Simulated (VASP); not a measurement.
# LaAgSO (P4/nmm) in VASP: notebook, part 2 of 2

VASP 6.6.1.

### Step 3. Single point, r2SCAN

POSCAR

```
LaAgSO
1.0
    4.0670000000      0.0000000000      0.0000000000
    0.0000000000      4.0670000000      0.0000000000
    0.0000000000      0.0000000000      9.0630000000
La Ag S O
2 2 2 2
Direct
    0.5000000000      0.0000000000      0.1361200000
    0.0000000000      0.5000000000      0.8638800000
    0.0000000000      0.0000000000      0.5000000000
    0.5000000000      0.5000000000      0.5000000000
    0.5000000000      0.0000000000      0.6943200000
    0.0000000000      0.5000000000      0.3056800000
    0.0000000000      0.0000000000      0.0000000000
    0.5000000000      0.5000000000      0.0000000000
```

INCAR.step1

```
PREC = Accurate
ENCUT = 520
ISMEAR = 0
SIGMA = 0.01
LREAL = False
LASPH = True
NELM = 60
NBANDS = 44
GGA = PE
ALGO = Normal
EDIFF = 1E-4
LWAVE = True
LCHARG = False
```

INCAR.step2

```
PREC = Accurate
ENCUT = 520
EDIFF = 1E-6
ISMEAR = 0
SIGMA = 0.01
LREAL = False
LASPH = True
NELM = 60
ALGO = Normal
ISIF = 2
LWAVE = False
LCHARG = False
METAGGA = R2SCAN
LMIXTAU = True
NBANDS = 44
ISTART = 1
```

KPOINTS

```
Automatic mesh
0
Gamma
  6 6 2
```

Potentials or basis: VASP PAW PBE potentials, release 64 (La, Ag, S, O).

Run with:

```sh
$ cat potpaw_PBE.64/La/POTCAR potpaw_PBE.64/Ag/POTCAR potpaw_PBE.64/S/POTCAR potpaw_PBE.64/O/POTCAR > POTCAR
$ cp INCAR.step1 INCAR
$ mpirun -np 1 vasp_std > vasp.out
$ cp INCAR.step2 INCAR
$ mpirun -np 1 vasp_std > vasp.out
```

OUTCAR:

```text
PREC = Accurate
   ENCUT = 520
   EDIFF = 1E-6
   ISMEAR = 0
   LREAL = False
   LASPH = True
   NELM = 60
   ISIF = 2
   METAGGA = R2SCAN
   ISTART = 1

 ion  position               nearest neighbor table
   1  0.500  0.000  0.136-   7 2.38   8 2.38   8 2.38   7 2.38
   2  0.000  0.500  0.864-   7 2.38   8 2.38   7 2.38   8 2.38
   3  0.000  0.000  0.500-   5 2.69   6 2.69   6 2.69   5 2.69   4 2.88   4 2.88   4 2.88   4 2.88

   4  0.500  0.500  0.500-   5 2.69   6 2.69   5 2.69   6 2.69   3 2.88   3 2.88   3 2.88   3 2.88

   5  0.500  0.000  0.694-   3 2.69   4 2.69   4 2.69   3 2.69
   6  0.000  0.500  0.306-   3 2.69   4 2.69   3 2.69   4 2.69
   7  0.000  0.000  0.000-   1 2.38   2 2.38   2 2.38   1 2.38
   8  0.500  0.500  0.000-   1 2.38   2 2.38   1 2.38   2 2.38

  LATTYP: Found a simple tetragonal cell.
 ALAT       =     4.0670000000
 C/A-ratio  =     2.2284238997

  Lattice vectors:

 A1 = (   4.0670000000,   0.0000000000,   0.0000000000)
 A2 = (   0.0000000000,   4.0670000000,   0.0000000000)
 A3 = (   0.0000000000,   0.0000000000,   9.0630000000)

Analysis of symmetry for initial positions (statically):
=====================================================================
 Subroutine PRICEL returns:
 Original cell was already a primitive cell.

 Routine SETGRP: Setting up the symmetry group for a
 simple tetragonal supercell.

 Subroutine GETGRP returns: Found 16 space group operations
 (whereof  8 operations were pure point group operations)
 out of a pool of 16 trial point group operations.

The static configuration has the point symmetry D_2d.
 The point group associated with its full space group is D_4h.

Analysis of symmetry for dynamics (positions and initial velocities):
=====================================================================
 Subroutine PRICEL returns:
 Original cell was already a primitive cell.

 Routine SETGRP: Setting up the symmetry group for a
 simple tetragonal supercell.

 Subroutine GETGRP returns: Found 16 space group operations
 (whereof  8 operations were pure point group operations)
 out of a pool of 16 trial point group operations.

The dynamic configuration has the point symmetry D_2d.
 The point group associated with its full space group is D_4h.

 Subroutine INISYM returns: Found 16 space group operations
 (whereof  8 operations are pure point group operations),
 and found     1 'primitive' translations

----------------------------------------------------------------------------------------

                                     Primitive cell

  volume of cell :     149.9065

  direct lattice vectors                    reciprocal lattice vectors
     4.067000000  0.000000000  0.000000000     0.245881485  0.000000000  0.000000000
     0.000000000  4.067000000  0.000000000     0.000000000  0.245881485  0.000000000
     0.000000000  0.000000000  9.063000000     0.000000000  0.000000000  0.110338740

  length of vectors
     4.067000000  4.067000000  9.063000000     0.245881485  0.245881485  0.110338740

[... 46 lines left out ...]

 Following reciprocal coordinates:
            Coordinates               Weight
  0.000000  0.000000  0.000000      1.000000
  0.166667  0.000000  0.000000      4.000000
  0.333333  0.000000  0.000000      4.000000
  0.500000  0.000000  0.000000      2.000000
  0.166667  0.166667  0.000000      4.000000
  0.333333  0.166667  0.000000      8.000000
[... 12 lines left out ...]
  0.500000  0.333333  0.500000      4.000000
  0.500000  0.500000  0.500000      1.000000
   k-points           NKPTS =     20   k-points in BZ     NKDIM =     20   number of bands    NBANDS=     44
   number of dos      NEDOS =    301   number of ions     NIONS =      8
   total plane-waves  NPLWV =  63000
   dimension x,y,z NGX =    30 NGY =   30 NGZ =   70
   dimension x,y,z NGXF=    60 NGYF=   60 NGZF=  140
   ions per type =               2   2   2   2
   NGX,Y,Z   is equivalent  to a cutoff of  12.26, 12.26, 12.84 a.u.
   NGXF,Y,Z  is equivalent  to a cutoff of  24.53, 24.53, 25.68 a.u.
 SYSTEM =  unknown system
   PREC   = accura    normal or accurate (medium, high low for compatibility)
   ISTART =      1    job   : 0-new  1-cont  2-samecut
   ICHARG =      0    charge: 1-file 2-atom 10-const
   ISPIN  =      1    spin polarized calculation?
   LNONCOLLINEAR =      F non collinear calculations
   LSORBIT =      F    spin-orbit coupling
   LASPH  =      T    aspherical Exc in radial PAW
   ENCUT  =  520.0 eV  38.22 Ry    6.18 a.u.   7.56  7.56 16.85*2*pi/ulx,y,z
   NELM   =     60;   NELMIN=  2; NELMDL=  0     # of ELM steps
   EDIFF  = 0.1E-05   stopping-criterion for ELM
   LREAL  =      F    real-space projection
   EDIFFG = 0.1E-04   stopping-criterion for IOM
   NSW    =      0    number of steps for IOM
   IBRION =     -1    ionic relax: 0-MD 1-quasi-New 2-CG
   NFREE  =      0    steps in history (QN), initial steepest desc. (CG)
   ISIF   =      2    stress and relaxation
   ISYM   =      2    0-nonsym 1-usesym 2-fastsym
   POTIM  = 0.5000    time-step for ionic-motion
   TEBEG  =    0.0;   TEEND  =   0.0 temperature during run
   PSTRESS=    0.0 pullay stress
   NELECT =      68.0000    total number of electrons
   NUPDOWN=      -1.0000    fix difference up-down
   EMIN   =  10.00;   EMAX   =-10.00  energy-range for DOS
   EFERMI =   0.00;   METHOD = LEGACY
   ISMEAR =     0;   SIGMA  =   0.01  broadening in eV -4-tet -1-fermi 0-gaus
   EFERMI_NEDOS =   21; number of points for ismear=-14 and -15
   IALGO  =     38    algorithm
   IMIX   =      4    mixing-type and parameters
     AMIX     =   0.40;   BMIX     =  1.00
     AMIX_MAG =   1.60;   BMIX_MAG =  1.00
  volume/ion in A,a.u.               =      18.74       126.45
  Fermi-wavevector in a.u.,A,eV,Ry     =   1.257876  2.377040 21.527832  1.582251
  Thomas-Fermi vector in A             =   2.391513
   LORBIT       =      0    0 simple, 1 ext, 2 COOP (PROOUT), +10 PAW based schemes
   METAGGA = R2SCAN    functional components
   LHFCALC =     F    Hartree Fock is set to
   AEXX    =    0.0000 exact exchange contribution
   IVDW    =     0    specifies the selected vdW correction
   LEPSILON=     F    determine dielectric tensor
   LRPA    =     F    only Hartree local field effects (RPA)
 non-spin polarized calculation
 Gauss-broadening in eV      SIGMA  =   0.01
  energy-cutoff  :      520.00
  volume of cell :      149.91
 maximum number of plane-waves:      4064
   NGX = 15   NGY = 15   NGZ = 33

 number of electron      67.9999993 magnetization

 Free energy of the ion-electron system (eV)
  ---------------------------------------------------
  ext. energy  EPLUGINS =         0.00000000
  ---------------------------------------------------
  free energy    TOTEN  =      -148.12443317 eV

  energy without entropy =     -148.12443317  energy(sigma->0) =     -148.12443317

 E-fermi :   6.5888     XC(G=0): -11.1816

 val. band max:        6.5239012570   @ k =   0.0000   0.0000   0.0000
 cond. band min:       8.2999187854   @ k =   0.0000   0.0000   0.0000
 fundamental gap:      1.7760175284
 Fermi energy:         6.5888336305

 k-point     1 :       0.0000    0.0000    0.0000
  band No.  band energies     occupation
      1     -25.6207      2.00000
      2     -25.4040      2.00000
      3     -12.6227      2.00000
      4     -11.3760      2.00000
      5      -8.9935      2.00000
      6      -8.9935      2.00000
[... 929 lines left out ...]
     43      11.0784      0.00000
     44      11.0784      0.00000

------------------------ aborting loop because EDIFF is reached ----------------------------------------

  FORCE on cell =-STRESS in cart. coord.  units (eV):
  Direction    XX          YY          ZZ          XY          YZ          ZX
  --------------------------------------------------------------------------------------
  -------------------------------------------------------------------------------------
  Total       -0.1876876     -0.1876876     -0.0802549      0.0000000      0.0000000      0.0000000
  in kB       -2.0059767     -2.0059767     -0.8577518      0.0000000      0.0000000      0.0000000
  external PRESSURE =      -1.6232351 kB  Pullay stress =       0.0000000 kB

 VOLUME and BASIS-vectors are now :
 -----------------------------------------------------------------------------
  energy-cutoff  :      520.00
  volume of cell :      149.91
      direct lattice vectors                 reciprocal lattice vectors
     4.067000000  0.000000000  0.000000000     0.245881485  0.000000000  0.000000000
     0.000000000  4.067000000  0.000000000     0.000000000  0.245881485  0.000000000
     0.000000000  0.000000000  9.063000000     0.000000000  0.000000000  0.110338740

 POSITION                                       TOTAL-FORCE (eV/Angst)
 -----------------------------------------------------------------------------------
      2.03350      0.00000      1.23366         0.000000     -0.000000     -0.140200
      0.00000      2.03350      7.82934         0.000000     -0.000000      0.140200
      0.00000      0.00000      4.53150         0.000000      0.000000      0.000000
      2.03350      2.03350      4.53150        -0.000000     -0.000000      0.000000
      2.03350      0.00000      6.29262         0.000000     -0.000000     -0.164505
      0.00000      2.03350      2.77038         0.000000      0.000000      0.164505
      0.00000      0.00000      0.00000         0.000000     -0.000000      0.000000
      2.03350      2.03350      0.00000         0.000000      0.000000      0.000000
 -----------------------------------------------------------------------------------
    total drift:                                0.000000      0.000000      0.000000

  FREE ENERGIE OF THE ION-ELECTRON SYSTEM (eV)
  ---------------------------------------------------
  free  energy   TOTEN  =      -148.1244331677 eV

  energy  without entropy=     -148.1244331677  energy(sigma->0) =     -148.12443317
```

Run time: 12 min. Hardware: 1 thread of Intel Xeon 6975P-C (Granite Rapids), shared host; peak memory 0.35 GiB.

What came out:

| Item | Value |
| --- | --- |
| Free energy | -148.1244 eV |
| Pressure | -0.2 GPa |
| Largest force | 0.165 eV/Å |
| Band gap on the k mesh | 1.78 eV |

Forces in eV/Å, atoms in the order of the input:
```
La   0.000  0.000 -0.140
La   0.000  0.000  0.140
Ag   0.000  0.000  0.000
Ag   0.000  0.000  0.000
S    0.000  0.000 -0.165
S    0.000  0.000  0.165
O    0.000  0.000  0.000
O    0.000  0.000  0.000
```

Stress tensor (GPa, compression positive):
```
-0.20  0.00  0.00
 0.00 -0.20  0.00
 0.00  0.00 -0.09
```

Caveat: the PAW data sets were made with another functional, which shifts forces and pressure a little; spin-orbit coupling is left out, which moves the levels of the heavy elements.
